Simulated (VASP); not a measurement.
# Cu (Fm-3m) in VASP: a series of runs, part 2 of 2

VASP 6.6.1. Earlier steps stand in the parts before.

### Step 4. Single point, PBE

INCAR reads:

```
SYSTEM = Cu
PREC = Accurate ; ENCUT = 600
EDIFF = 1E-6 ; ISMEAR = -1
SIGMA = 1.0 ; LREAL = .FALSE.
LASPH = .TRUE. ; NELM = 120
ALGO = Normal ; ISIF = 2
LWAVE = .FALSE. ; LCHARG = .FALSE.
GGA = PE ; NBANDS = 102
GGA_COMPAT = .FALSE.
```

KPOINTS reads:

```
Automatic mesh
0
G
  4 4 4
  0 0 0
```

POSCAR reads:

```
Cu
1.0
   -3.7337149365      3.7337149365      3.7337149365
    3.7337149365     -3.7337149365      3.7337149365
    3.7337149365      3.7337149365     -3.7337149365
Cu
16
Direct
    0.0000000000      0.0000000000      0.0000000000
    0.0000000000      0.2500000000      0.7500000000
    0.0000000000      0.5000000000      0.5000000000
    0.0000000000      0.7500000000      0.2500000000
    0.2500000000      0.0000000000      0.7500000000
    0.2500000000      0.2500000000      0.5000000000
    0.2500000000      0.5000000000      0.2500000000
    0.2500000000      0.7500000000      0.0000000000
    0.5000000000      0.0000000000      0.5000000000
    0.5000000000      0.2500000000      0.2500000000
    0.5000000000      0.5000000000      0.0000000000
    0.5000000000      0.7500000000      0.7500000000
    0.7500000000      0.0000000000      0.2500000000
    0.7500000000      0.2500000000      0.0000000000
    0.7500000000      0.5000000000      0.7500000000
    0.7500000000      0.7500000000      0.5000000000
```

Potentials or basis: VASP PAW PBE potentials, release 64 (Cu).

Command:

```sh
cat potpaw_PBE.64/Cu/POTCAR > POTCAR
mpirun -np 1 vasp_std > vasp.out
```

OUTCAR:

```text
SYSTEM = Cu
   PREC = Accurate
   ENCUT = 600
   EDIFF = 1E-6
   ISMEAR = -1
   LREAL = .FALSE.
   LASPH = .TRUE.
   NELM = 120
   ISIF = 2
   GGA = PE

 ion  position               nearest neighbor table
   1  0.000  0.000  0.000-   2 2.64   4 2.64   5 2.64   6 2.64   7 2.64   8 2.64  10 2.64  13 2.64
                            14 2.64  16 2.64  15 2.64  12 2.64
   2  0.000  0.250  0.750-   1 2.64   3 2.64   5 2.64   6 2.64   7 2.64   8 2.64  11 2.64  14 2.64
                            15 2.64  13 2.64  16 2.64   9 2.64
   3  0.000  0.500  0.500-   2 2.64   4 2.64   5 2.64   6 2.64   7 2.64   8 2.64  12 2.64  15 2.64
                            16 2.64  14 2.64  13 2.64  10 2.64
   4  0.000  0.750  0.250-   1 2.64   3 2.64   5 2.64   6 2.64   7 2.64   8 2.64   9 2.64  13 2.64
                            16 2.64  15 2.64  14 2.64  11 2.64
   5  0.250  0.000  0.750-   1 2.64   2 2.64   6 2.64   8 2.64   9 2.64  10 2.64  11 2.64  12 2.64
                            14 2.64   4 2.64   3 2.64  16 2.64
   6  0.250  0.250  0.500-   2 2.64   3 2.64   5 2.64   7 2.64   9 2.64  10 2.64  11 2.64  12 2.64
                            15 2.64   1 2.64   4 2.64  13 2.64
   7  0.250  0.500  0.250-   3 2.64   4 2.64   6 2.64   8 2.64   9 2.64  10 2.64  11 2.64  12 2.64
                            16 2.64   2 2.64   1 2.64  14 2.64
   8  0.250  0.750  0.000-   1 2.64   4 2.64   5 2.64   7 2.64   9 2.64  10 2.64  11 2.64  12 2.64
                            13 2.64   3 2.64   2 2.64  15 2.64
   9  0.500  0.000  0.500-   2 2.64   5 2.64   6 2.64  10 2.64  12 2.64  13 2.64  14 2.64  15 2.64
                            16 2.64   8 2.64   7 2.64   4 2.64
  10  0.500  0.250  0.250-   3 2.64   6 2.64   7 2.64   9 2.64  11 2.64  13 2.64  14 2.64  15 2.64
                            16 2.64   5 2.64   8 2.64   1 2.64
  11  0.500  0.500  0.000-   4 2.64   7 2.64   8 2.64  10 2.64  12 2.64  13 2.64  14 2.64  15 2.64
                            16 2.64   6 2.64   5 2.64   2 2.64
  12  0.500  0.750  0.750-   1 2.64   5 2.64   8 2.64   9 2.64  11 2.64  13 2.64  14 2.64  15 2.64
                            16 2.64   7 2.64   6 2.64   3 2.64
  13  0.750  0.000  0.250-   1 2.64   2 2.64   3 2.64   4 2.64   6 2.64   9 2.64  10 2.64  14 2.64
                            16 2.64  12 2.64  11 2.64   8 2.64
  14  0.750  0.250  0.000-   1 2.64   2 2.64   3 2.64   4 2.64   7 2.64  10 2.64  11 2.64  13 2.64
                            15 2.64   9 2.64  12 2.64   5 2.64
  15  0.750  0.500  0.750-   1 2.64   2 2.64   3 2.64   4 2.64   8 2.64  11 2.64  12 2.64  14 2.64
                            16 2.64  10 2.64   9 2.64   6 2.64
  16  0.750  0.750  0.500-   1 2.64   2 2.64   3 2.64   4 2.64   5 2.64   9 2.64  12 2.64  13 2.64
                            15 2.64  11 2.64  10 2.64   7 2.64

  LATTYP: Found a body centered cubic cell.
 ALAT       =     7.4674298730

  Lattice vectors:

 A1 = (  -3.7337149365,   3.7337149365,   3.7337149365)
 A2 = (   3.7337149365,  -3.7337149365,   3.7337149365)
 A3 = (   3.7337149365,   3.7337149365,  -3.7337149365)

Analysis of symmetry for initial positions (statically):
=====================================================================
 Subroutine PRICEL returns following result:

  LATTYP: Found a face centered cubic cell.
 ALAT       =     3.7337149365

  Lattice vectors:

 A1 = (   1.8668574683,  -1.8668574683,   0.0000000000)
 A2 = (   0.0000000000,  -1.8668574683,  -1.8668574683)
 A3 = (   1.8668574683,  -0.0000000000,  -1.8668574683)

  16 primitive cells build up your supercell.

 Routine SETGRP: Setting up the symmetry group for a
 body centered cubic supercell.

 Subroutine GETGRP returns: Found 48 space group operations
 (whereof 48 operations were pure point group operations)
 out of a pool of 48 trial point group operations.

The static configuration has the point symmetry O_h .

Analysis of symmetry for dynamics (positions and initial velocities):
[... 90 lines left out ...]
   NGX,Y,Z   is equivalent  to a cutoff of  13.88, 13.88, 13.88 a.u.
   NGXF,Y,Z  is equivalent  to a cutoff of  27.76, 27.76, 27.76 a.u.
 SYSTEM =  Cu
   PREC   = accura    normal or accurate (medium, high low for compatibility)
   ISTART =      0    job   : 0-new  1-cont  2-samecut
   ICHARG =      2    charge: 1-file 2-atom 10-const
   ISPIN  =      1    spin polarized calculation?
   LNONCOLLINEAR =      F non collinear calculations
   LSORBIT =      F    spin-orbit coupling
   LASPH  =      T    aspherical Exc in radial PAW
   ENCUT  =  600.0 eV  44.10 Ry    6.64 a.u.  12.92 12.92 12.92*2*pi/ulx,y,z
   NELM   =    120;   NELMIN=  2; NELMDL= -5     # of ELM steps
   EDIFF  = 0.1E-05   stopping-criterion for ELM
   LREAL  =      F    real-space projection
   EDIFFG = 0.1E-04   stopping-criterion for IOM
   NSW    =      0    number of steps for IOM
   IBRION =     -1    ionic relax: 0-MD 1-quasi-New 2-CG
   NFREE  =      0    steps in history (QN), initial steepest desc. (CG)
   ISIF   =      2    stress and relaxation
   ISYM   =      2    0-nonsym 1-usesym 2-fastsym
   POTIM  = 0.5000    time-step for ionic-motion
   TEBEG  =    0.0;   TEEND  =   0.0 temperature during run
   PSTRESS=    0.0 pullay stress
   NELECT =     176.0000    total number of electrons
   NUPDOWN=      -1.0000    fix difference up-down
   EMIN   =  10.00;   EMAX   =-10.00  energy-range for DOS
   EFERMI =   0.00;   METHOD = LEGACY
   ISMEAR =    -1;   SIGMA  =   1.00  broadening in eV -4-tet -1-fermi 0-gaus
   EFERMI_NEDOS =   21; number of points for ismear=-14 and -15
   IALGO  =     38    algorithm
   IMIX   =      4    mixing-type and parameters
     AMIX     =   0.40;   BMIX     =  1.00
     AMIX_MAG =   1.60;   BMIX_MAG =  1.00
  volume/ion in A,a.u.               =      13.01        87.81
  Fermi-wavevector in a.u.,A,eV,Ry     =   1.547930  2.925163 32.600734  2.396086
  Thomas-Fermi vector in A             =   2.652953
   LORBIT       =      0    0 simple, 1 ext, 2 COOP (PROOUT), +10 PAW based schemes
   GGA     = PE    functional components
   LHFCALC =     F    Hartree Fock is set to
   AEXX    =    0.0000 exact exchange contribution
   IVDW    =     0    specifies the selected vdW correction
   LEPSILON=     F    determine dielectric tensor
   LRPA    =     F    only Hartree local field effects (RPA)
 non-spin polarized calculation
  energy-cutoff  :      600.00
  volume of cell :      208.20
 maximum number of plane-waves:      6986
 NGX is ok and might be reduce to    54
   NGX = 25   NGY = 25   NGZ = 25

 number of electron     176.0000234 magnetization

 Free energy of the ion-electron system (eV)
  ---------------------------------------------------
  ext. energy  EPLUGINS =         0.00000000
  ---------------------------------------------------
  free energy    TOTEN  =       -73.19267353 eV

  energy without entropy =      -41.66648880  energy(sigma->0) =      -57.42958117

 E-fermi :   7.1962     XC(G=0): -12.2322

 val. band max:        7.0856410861   @ k =   0.2500   0.2500   0.2500
 cond. band min:       7.2707615044   @ k =   0.2500   0.0000   0.0000
 fundamental gap:      0.1851204183
 Fermi energy:         7.1961668321

 k-point     1 :       0.0000    0.0000    0.0000
  band No.  band energies     occupation
      1      -2.2199      1.99984
      2       1.7706      1.99123
      3       1.7706      1.99123
      4       1.7706      1.99123
      5       2.0253      1.98871
      6       2.0253      1.98871
[... 813 lines left out ...]
     99      12.1819      0.01358
    100      12.1819      0.01358
 [bands above 100 left out]

------------------------ aborting loop because EDIFF is reached ----------------------------------------

  FORCE on cell =-STRESS in cart. coord.  units (eV):
  Direction    XX          YY          ZZ          XY          YZ          ZX
  --------------------------------------------------------------------------------------
  -------------------------------------------------------------------------------------
  Total        0.6116571      0.6116571      0.6116571      0.0000000     -0.0000000      0.0000000
  in kB        4.7069017      4.7069017      4.7069017      0.0000000     -0.0000000      0.0000000
  external PRESSURE =       4.7069017 kB  Pullay stress =       0.0000000 kB

 VOLUME and BASIS-vectors are now :
 -----------------------------------------------------------------------------
  energy-cutoff  :      600.00
  volume of cell :      208.20
      direct lattice vectors                 reciprocal lattice vectors
    -3.733714937  3.733714937  3.733714937     0.000000000  0.133914883  0.133914883
     3.733714937 -3.733714937  3.733714937     0.133914883  0.000000000  0.133914883
     3.733714937  3.733714937 -3.733714937     0.133914883  0.133914883  0.000000000

 POSITION                                       TOTAL-FORCE (eV/Angst)
 -----------------------------------------------------------------------------------
      0.00000      0.00000      0.00000         0.000000     -0.000000     -0.000000
      3.73371      1.86686     -1.86686         0.000000      0.000000     -0.000000
      3.73371      0.00000      0.00000        -0.000000      0.000000      0.000000
      3.73371     -1.86686      1.86686         0.000000      0.000000      0.000000
      1.86686      3.73371     -1.86686        -0.000000      0.000000     -0.000000
      1.86686      1.86686      0.00000         0.000000      0.000000     -0.000000
[... 8 lines left out ...]
      1.86686      3.73371      1.86686        -0.000000     -0.000000      0.000000
      1.86686      1.86686      3.73371        -0.000000      0.000000     -0.000000
 -----------------------------------------------------------------------------------
    total drift:                                0.000000      0.000000      0.000000

  FREE ENERGIE OF THE ION-ELECTRON SYSTEM (eV)
  ---------------------------------------------------
  free  energy   TOTEN  =       -73.1926735348 eV

  energy  without entropy=      -41.6664887969  energy(sigma->0) =      -57.42958117
```

It took 6.2 min on 1 thread of Intel Xeon 8481C, shared host; peak memory 0.46 GiB.

Results:

- Free energy: -73.1927 eV
- Pressure: 0.5 GPa
- Band gap on the k mesh: zero (bands 88 and 89 overlap by 1.38 eV)

Levels at points of the mesh, in eV from the Fermi level:
| k point | band 86 | band 87 | band 88 | band 89 | band 90 | band 91 | band 92 | band 93 | band 94 | band 95 |
| --- | --- | --- | --- | --- | --- | --- | --- | --- | --- | --- |
| (0.00, 0.00, 0.00) | -1.45 | -1.45 | -1.45 | -1.45 | -1.45 | -1.45 | -1.45 | -1.45 | 0.79 | 0.79 |
| (0.50, 0.00, 0.00) | -2.64 | -0.81 | -0.81 | -0.81 | -0.81 | 1.13 | 1.13 | 1.13 | 1.13 | 2.87 |
| (0.50, 0.50, 0.50) | -2.67 | -1.50 | -1.50 | -1.50 | -1.50 | 2.31 | 2.31 | 2.31 | 2.31 | 4.99 |

Caveat: the highest band is partly filled, so the run has too few bands; so wide a smearing shifts energies and pressures.

### Step 5. Summary

```csv
task,cell,k mesh,gap on the mesh (eV),pressure (GPa)
single point,"a = 2.640 Å, angles 60.0°, 1 atom, atomic positions A",18 × 18 × 18,none,0.6
relaxation of cell and atoms,"relaxed from a = 2.530 Å, angles 60.0°, 1 atom, atomic positions A",18 × 18 × 18,none,0.0
single point,"a = 6.467 Å, angles 109.5°, 16 atoms, atomic positions B",4 × 4 × 4,none,0.5
```

Alike in all rows: level PBE; potentials or basis VASP PAW PBE potentials, release 64 (Cu); no spin polarisation; cutoff (eV) 600; smearing fermi-dirac 1 eV.

Caveats: so wide a smearing shifts energies and pressures; the highest band is partly filled, so the run has too few bands (at least some runs).

Absolute energies hang on the potentials; compare differences alone.

The gap in the log of VASP goes by the Fermi energy; the results here count the filled bands.